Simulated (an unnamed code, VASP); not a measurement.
**Cross-check of Eu (bcc) between VASP and the unnamed code**

Wanted: the spread between two codes on one cell, functional and k mesh. The cell is taken from a series of runs on this material, whose earlier steps may have relaxed, scaled, displaced or heated it; both programs get it as it stands.

Main program and level: unnamed code; plane waves, with VASP 6.6.1 beside it; B3LYP.

## (1) Set-up

Symmetry: Im-3m, No. 229, cubic system. Conventional cell: a = 4.231 Å, b = 4.231 Å, c = 4.231 Å, α = 90.00°, β = 90.00°, γ = 90.00°. Eu has 8 Eu at 3.66 Å nearest.

## (2) the unnamed code: single point, B3LYP

The unnamed code runs on its default PAW (the set named soft_2) files.

A single point takes one fixed geometry, so differences don't come from the geometry; what else differs is listed under the comparison.

input.yaml

```yaml
crystal:
  lattice:
    - [-2.1157402347, 2.1157402347, 2.1157402347]
    - [2.1157402347, -2.1157402347, 2.1157402347]
    - [2.1157402347, 2.1157402347, -2.1157402347]
  atoms:
    - { symbol: Eu, position: [0.0, 0.0, 0.0], spin: 7.0 }
magnetization:
  spin_polarized: true
basis:
  ecutwfc: 420
  xc_grid: 2
hamiltonian:
  xc: b3lyp
kpoints:
  mp_grid: { grid: [7, 7, 7] }
scf:
  occupations: { method: fermi_dirac, width: 0.05 }
  max_iter: 150
output:
  forces: true
  stress: true
checkpoint:
  write: "../Eu.b3lyp.run"
  compress: false
  write_wavefunctions: false
  write_every: 100000
```

Launch:

```
$ dft run input.yaml --threads 8 --pin off --max-ram 13189MiB --backend cpu --events-out ev --progress --plain --runs-dir out
```

Numbers of over 12 decimals in the logs are rounded to 6 here.

Output:

```text
Warning: output.stress: scf.convergence.dr2_threshold = 1e-7 eV (the SCF's general default) is looser than the 1e-10 eV advised for a printed stress (1e-10 eV for each atom of the cell: 1). What an SCF threshold leaves in a stress goes as its square root, and in the free energy as the threshold itself, and one threshold admits the most on a small cell: [figures from the program's tests cut] Set scf.convergence.dr2_threshold to 1e-10 eV or tighter. The threshold is an SCF's pass mark: one that does not reach it within its budget of iterations ends unconverged, or closes short of it on a stop that the run arms, and scf.convergence.dr2_threshold's page says what that costs each kind of run
Warning: output.stress: scf.exx.energy_threshold = 1e-6 eV is looser than the 1e-8 eV advised for a stress under a hybrid functional (1e-8 eV for each atom of the cell: 1). Every SCF of the exchange loop can meet its threshold on dr2 while the loop round them stops early: no threshold on dr2 bounds what that leaves in the stress. Set scf.exx.energy_threshold to 1e-8 eV or tighter. The threshold is the loop's pass mark: a loop that does not reach it within its budget of cycles ends unconverged, and scf.exx.energy_threshold's page has the law
Engine: dft, aarch64-unknown-linux-gnu
Pseudopotentials: kind: paw
Pseudopotential: Eu, paw, valence charge 17, recommended cutoff 420 eV (normal), Eu.paw
Functional definition: B3LYP
  parameter a0 = 0.2
  parameter ax = 0.72
  parameter ac = 0.81
  exchange = (1 - a0 - ax)*slater_x + ax*b88_x + a0*exact_x
  correlation = (1 - ac)*vwn_rpa_c + ac*lyp_c
Crystal: 1 atoms, lattice volume = 37.883 Å³
Basis set: ecut = 420 eV, 683 PW (Γ), exchange–correlation on 50×50×50 points (8 copies of the dense FFT grid, shifted against one another)
Bands: 16, of which v1, the nominal top of the filled ones, is band 9 counted from 1 (8 counted from 0)
Symmetry: 48 space group operations
Space group: Im-3m (ITA 229), of the structure as read, at distance tolerance 3.4e-5 Å
Magnetic group: BNS 229.140 (UNI 1642), of the structure as read, at distance tolerance 3.4e-5 Å
k-points: 20 of 343
Non-local potential: Eu, projectors of the file, l = 0: 3, l = 1: 2, l = 2: 2, l = 3: 3
PAW form: soft (Blöchl's): semilocal exchange-correlation on the pseudo side does not see the compensation charge
PAW frozen core: Eu, regenerated for the run's functional, and the local potential with it (the file was generated under x = pbe(κ = 0.804, μ = 0.219515), c = pbe(β = 0.066725))
PAW one-centre angular grid: Eu, 590 points (default); XC on 64 Gauss nodes
Initial density: superposition of atomic densities (chi_scale 0.1, normalization cell)
Starting moments: Σ|m| = 7 μB on 1 of 1 site
Initial wavefunctions: pseudopotential atomic-orbital guess
Functional: x = 0.1 slater + 0.9 b88, c = 0.19 vwn_rpa + 0.81 lyp, warm-up for x = 0.08 slater + 0.72 b88 + 0.2 exact, c = 0.19 vwn_rpa + 0.81 lyp
iter 1 solved again at ethr=1.44e-2 eV; its pass at ethr=1.00e-1 eV (dr2=2.45e0 eV) is discarded
SCF iter   1: F=—  HF=-8777.643407 eV  |F-HF|=—  |Δ(HF+E_count)|=         —  Δρ=3.32e-1 (↑3.32e-1 ↓2.49e-1)  dr2=2.42e0  dr2_m=2.93e1  M=7.819 μB ∫|m|=7.819 μB  β_m=1.00  ethr=1.44e-2  ⟨swp⟩=2.6  Hψ=2765  notcnv=0
preconditioner: auto → Kerker (q_TF=auto, 2.387 Å⁻¹)  [metal: Δε(μ)=0.043 eV  Ē_g=11.006 eV  σ=0.050 eV  W_gap=0.21  n_scr=12 (ndim 8)  ℏωp=23.4 eV  f_vac=0.000  D(μ)=1.88/eV (n_scr^D=18)]
spin=Collinear: Kerker preconditioning applied to the charge; magnetization (m = ρ↑ − ρ↓) channel mixes plain (no charge-response kernel on spin).
SCF iter   2: F=—  HF=-8770.694077 eV  |F-HF|=—  |Δ(HF+E_count)|=    6.95e0  Δρ=4.67e-2 (↑4.67e-2 ↓2.37e-2)  dr2=2.55e-1  dr2_m=4.01e-1  M=7.504 μB ∫|m|=7.504 μB  β_m=1.00  ethr=1.42e-2  ⟨swp⟩=3.5  Hψ=1717  notcnv=0
SCF iter   3: F=—  HF=-8773.720129 eV  |F-HF|=—  |Δ(HF+E_count)|=    3.03e0  Δρ=9.79e-3 (↑9.79e-3 ↓5.49e-3)  dr2=4.84e-2  dr2_m=9.00e-3  M=7.288 μB ∫|m|=7.288 μB  β_m=0.30  ethr=1.50e-3  ⟨swp⟩=4.1  Hψ=1782  notcnv=0  defer=1
iter 4 solved again at ethr=1.95e-5 eV; its pass at ethr=2.85e-4 eV (dr2=3.32e-3 eV) is discarded
SCF iter   4: F=—  HF=-8776.335963 eV  |F-HF|=—  |Δ(HF+E_count)|=    2.62e0  Δρ=7.32e-3 (↑6.78e-3 ↓7.32e-3)  dr2=3.19e-3  dr2_m=1.67e-2  M=7.234 μB ∫|m|=7.234 μB  β_m=0.30  ethr=1.95e-5  ⟨swp⟩=3.0  Hψ=3104  notcnv=0  defer=4
SCF iter   5: F=—  HF=-8778.174939 eV  |F-HF|=—  |Δ(HF+E_count)|=    1.84e0  Δρ=8.53e-3 (↑8.53e-3 ↓8.48e-3)  dr2=1.18e-3  dr2_m=2.39e-2  M=7.200 μB ∫|m|=7.200 μB  β_m=0.30  ethr=1.88e-5  ⟨swp⟩=4.0  Hψ=2058  notcnv=0  defer=1
[...]
eigensolver tolerance schedule calibrated: the retry pair's looser diagonalisation under-reported the residual by θ = 0.30 (0.21/decade); ethr = c·dr2/N_el runs at the constant in force after the calibration composes with the one it found (an armed cap, an earlier calibration), c = 2.2e-2
SCF iter   4: F=—  HF=-8780.158045 eV  |F-HF|=—  |Δ(HF+E_count)|=   9.40e-5  Δρ=1.57e-5 (↑9.48e-6 ↓1.57e-5)  dr2=1.44e-5  dr2_m=1.39e-8  M=7.178 μB ∫|m|=7.178 μB  β_m=0.50  ethr=5.64e-10  ⟨swp⟩=4.1  Hψ=1895  notcnv=0
SCF iter   5: F=—  HF=-8780.158080 eV  |F-HF|=—  |Δ(HF+E_count)|=   3.52e-5  Δρ=1.54e-5 (↑1.13e-5 ↓1.54e-5)  dr2=9.28e-6  dr2_m=2.38e-8  M=7.178 μB ∫|m|=7.178 μB  β_m=0.50  ethr=1.70e-10  ⟨swp⟩=4.2  Hψ=1517  notcnv=0
Mixer restart at iter 5: flushing history
[...]
SCF iter  18: F=-8780.158274 eV  HF=-8780.158275 eV  |F-HF|=6.15e-7  |Δ(HF+E_count)|=   2.98e-6  Δρ=4.36e-5 (↑4.36e-5 ↓8.91e-6)  dr2=1.02e-6  dr2_m=1.93e-7  M=7.178 μB ∫|m|=7.178 μB  β_m=0.80  ethr=9.68e-11  ⟨swp⟩=4.4  Hψ=1939  notcnv=0  defer=1
SCF iter  19: F=-8780.158275 eV  HF=-8780.158275 eV  |F-HF|=3.46e-7  |Δ(HF+E_count)|=   5.40e-7  Δρ=3.16e-5 (↑3.16e-5 ↓6.31e-6)  dr2=6.05e-7  dr2_m=9.92e-8  M=7.178 μB ∫|m|=7.178 μB  β_m=0.69  ethr=9.68e-11  ⟨swp⟩=3.9  Hψ=1720  notcnv=0  defer=1
SCF iter  20: F=-8780.158276 eV  HF=-8780.158276 eV  |F-HF|=2.47e-7  |Δ(HF+E_count)|=   4.17e-7  Δρ=2.33e-5 (↑2.33e-5 ↓3.29e-6)  dr2=3.74e-7  dr2_m=4.75e-8  M=7.178 μB ∫|m|=7.178 μB  β_m=0.95  ethr=9.68e-11  ⟨swp⟩=4.5  Hψ=1841  notcnv=0  defer=1
SCF iter  21: F=-8780.158276 eV  HF=-8780.158276 eV  |F-HF|=2.91e-7  |Δ(HF+E_count)|=   1.32e-7  Δρ=2.58e-5 (↑2.58e-5 ↓7.13e-6)  dr2=3.28e-7  dr2_m=6.28e-8  M=7.178 μB ∫|m|=7.178 μB  β_m=0.84  ethr=9.68e-11  ⟨swp⟩=3.8  Hψ=1243  notcnv=0  defer=1
SCF iter  22: F=-8780.158275 eV  HF=-8780.158276 eV  |F-HF|=7.00e-7  |Δ(HF+E_count)|=   9.22e-8  Δρ=4.18e-5 (↑4.18e-5 ↓2.37e-6)  dr2=7.69e-7  dr2_m=1.55e-7  M=7.178 μB ∫|m|=7.178 μB  ethr=9.68e-11  ⟨swp⟩=4.4  Hψ=1794  notcnv=0  defer=1
SCF 9 stopped early in 22 iterations: F = -8780.158275 eV  dr2 = 7.69e-7
hybrid outer 1: dexx = +3.107e-3 eV, tail = 1.92e-5 eV
Frozen-core exchange: fock
SCF iter   1: F=—  HF=-8780.158281 eV  |F-HF|=—  |Δ(HF+E_count)|=         —  Δρ=2.17e-5 (↑2.17e-5 ↓3.50e-6)  dr2=2.32e-7  dr2_m=3.27e-8  M=7.178 μB ∫|m|=7.178 μB  β_m=0.30  ethr=1.27e-7  ⟨swp⟩=3.3  Hψ=1370  notcnv=0
preconditioner: auto → none  [insulator: Δε(μ)=0.301 eV  Ē_g=14.759 eV  σ=0.050 eV  W_gap=0.60  n_scr=12 (ndim 8)  ℏωp=23.4 eV  f_vac=0.000  D(μ)=0.48/eV (n_scr^D=0)]
SCF iter   2: F=—  HF=-8780.158281 eV  |F-HF|=—  |Δ(HF+E_count)|=   1.28e-8  Δρ=1.50e-5 (↑1.50e-5 ↓1.99e-6)  dr2=8.55e-8  dr2_m=1.70e-8  M=7.178 μB ∫|m|=7.178 μB  β_m=0.44  ethr=2.73e-10  ⟨swp⟩=4.2  Hψ=1725  notcnv=0  defer=1
SCF iter   3: F=—  HF=-8780.158281 eV  |F-HF|=—  |Δ(HF+E_count)|=   4.52e-8  Δρ=1.49e-5 (↑1.49e-5 ↓2.44e-6)  dr2=9.97e-8  dr2_m=1.52e-8  M=7.178 μB ∫|m|=7.178 μB  β_m=0.38  ethr=1.08e-10  ⟨swp⟩=4.3  Hψ=1834  notcnv=0
SCF iter   4: F=—  HF=-8780.158281 eV  |F-HF|=—  |Δ(HF+E_count)|=   4.03e-8  Δρ=6.53e-6 (↑6.53e-6 ↓1.07e-6)  dr2=1.88e-8  dr2_m=3.02e-9  M=7.178 μB ∫|m|=7.178 μB  β_m=0.56  ethr=1.08e-10  ⟨swp⟩=3.5  Hψ=1495  notcnv=0
SCF iter   5: F=-8780.158281 eV  HF=-8780.158281 eV  |F-HF|=1.27e-10  |Δ(HF+E_count)|=   8.81e-9  Δρ=3.28e-7 (↑3.28e-7 ↓2.71e-7)  dr2=8.14e-11  dr2_m=2.00e-11  M=7.178 μB ∫|m|=7.178 μB  ethr=2.36e-11  ⟨swp⟩=3.9  Hψ=1761  notcnv=0
SCF 10 converged in 5 iterations: F = -8780.158281 eV  dr2 = 8.14e-11
  Residual-converged pass: ⟨swp⟩=3.2  Hψ=1131  notcnv=0  max |occ|·‖R‖ = 8.9e-7 eV (tolerance 9.1e-7 eV)  dr2=8.06e-11  dr2_m=2.04e-11  dr2_onsite=2.48e-10  max |Δocc| = 2.6e-12
hybrid outer 2: dexx = +1.237e-7 eV, tail = 5.55e-9 eV, Δε = 1.90e-3 eV (about 4.68e-4 eV left of the loop's levels)
exact exchange: an outer loop of this run ended on a state whose frontier levels can be filled otherwise, and a further loop was made from that state with electrons moved between them. It converged no lower than the two loops' stops tell apart, in 27 SCF iterations, so its state is not used
this state was not tested for a lower state beside it, because the functional holds exact exchange (a hybrid, or Hartree-Fock), whose exchange loop this test does not read (fock_operator); the stability check (scf.self_checks: high) cannot read this state: a pseudopotential is PAW: the check reads norm-conserving sets alone
hybrid SCF converged: 5 outer / 32 inner (+22 warm-up), last move |dexx| = 8.05e-7 eV, tail = 1.01e-8 eV
Magnetization: 7.1780 μB (12.0890 up, 4.9110 down)
Absolute magnetization: 7.1780 μB (∫|ρ↑−ρ↓|, with the PAW one-centre terms)
Spin contamination: 0.0050 ħ² per cell (⟨S²⟩ above its minimum at these occupations)
Per-site moments (μB) at R_I (Å): [(7.027674, 1.511635)]
Free energy (F): -8780.158281 eV
Frozen-core exchange: fock
Harris-Foulkes:  -8780.158281 eV  (|F-HF|=7.13e-10)
Internal energy: -8780.154349 eV  (E = F + TS)
E sigma→0 (E₀):  -8780.156315 eV
Entropy (-TS):   -0.003932 eV (-3.932 meV/atom)
Fermi energy:    10.733875 eV
--- Per-component energies (eV) ---
  E_band       = -41.795417
  E_kinetic    = 347.273003
  E_local      = -2065.386877  (includes V_loc(G=0)·N_el)
  E_nonlocal   = 483.040966
  E_hartree    = 825.027630
  E_xc         = -142.525152
  E_vxc        = -162.339847  (∫ρ·V_xc dr)
  E_exx        = -46.719950  (= α·E_x^exact, valence–valence)
  E_paw        = -6391.743611  (= ΣΔE_a)
  E_vpaw       = -200.996701  (= ΣTr[D̂ρ^β])
  E_aug_tail   = 0.000000  (compensation charges beyond the density's cutoff)
  E_ewald      = -1789.522741
  E_core_change = 0.402383  (= ΣΔE_core)
  E_smearing   = -0.003932  (= −TS)
  E_closure    = -0.000000  (closes the sum)
  Σ components = -8780.158281   (vs F -8780.158281, Δ=-1.82e-12)
--- Forces (eV/Å), atoms counted from 1 ---
  atom   1  Eu    -0.00000000    -0.00000000    -0.00000000
  max |Σ_I F_I| component: 1.05e-30 eV/Å
--- Stress (GPa, compression-positive) ---
        5.112291      -0.000000       0.000000
        0.000000       5.112291       0.000000
       -0.000000      -0.000000       5.112291
  P = ⅓ Tr σ = 5.1123 GPa (51.123 kbar)
--- Band table (eV; the first three rows and the last of 40) ---
  k-point 0 ↑: bands = [... 5 lower, 8.6601, 8.6601, 8.6601, 8.8546, 8.8546, 8.8546, 8.9265, 13.4139, ... 1 higher]
  k-point 1 ↑: bands = [... 5 lower, 8.6688, 8.6698, 8.6873, 8.8242, 8.8338, 8.8420, 8.8922, 13.0375, ... 1 higher]
  k-point 2 ↑: bands = [... 5 lower, 8.6721, 8.7040, 8.7565, 8.7642, 8.7843, 8.8386, 8.8829, 12.2932, ... 1 higher]
  k-point 19 ↓: bands = [... 5 lower, 9.9512, 16.2332, 16.2332, 16.4351, 17.8081, 18.8994, 18.8994, 18.9531, ... 1 higher]
  guard bands above this table: 2 of the run's 16 bands. The solve was not asked for them (output.publish_guard_bands: true or output.eigenvalues: true publishes all)
```

The job ended after 4.7 min (8 threads of Arm Neoverse N1, overloaded host; peak memory 1.4 GiB).

The run ends at a pressure of 5.11 GPa.

(Continued in part 2 of 2.)

[Lines on the potential files, build, host, timing and source positions are cut from VASP's logs without a mark.]

[Logs are printed without paths, hosts, clocks, repeated set-up lines and the standing remarks that a program may print on its own settings, such as how far it seeks lower states.]

[Hosts, paths, dates, database ids (printed as entryN), source tags and the programs' standing remarks are cut or masked in the printed files.]

[VASP runs that did not converge can be left out without a line of their own.]
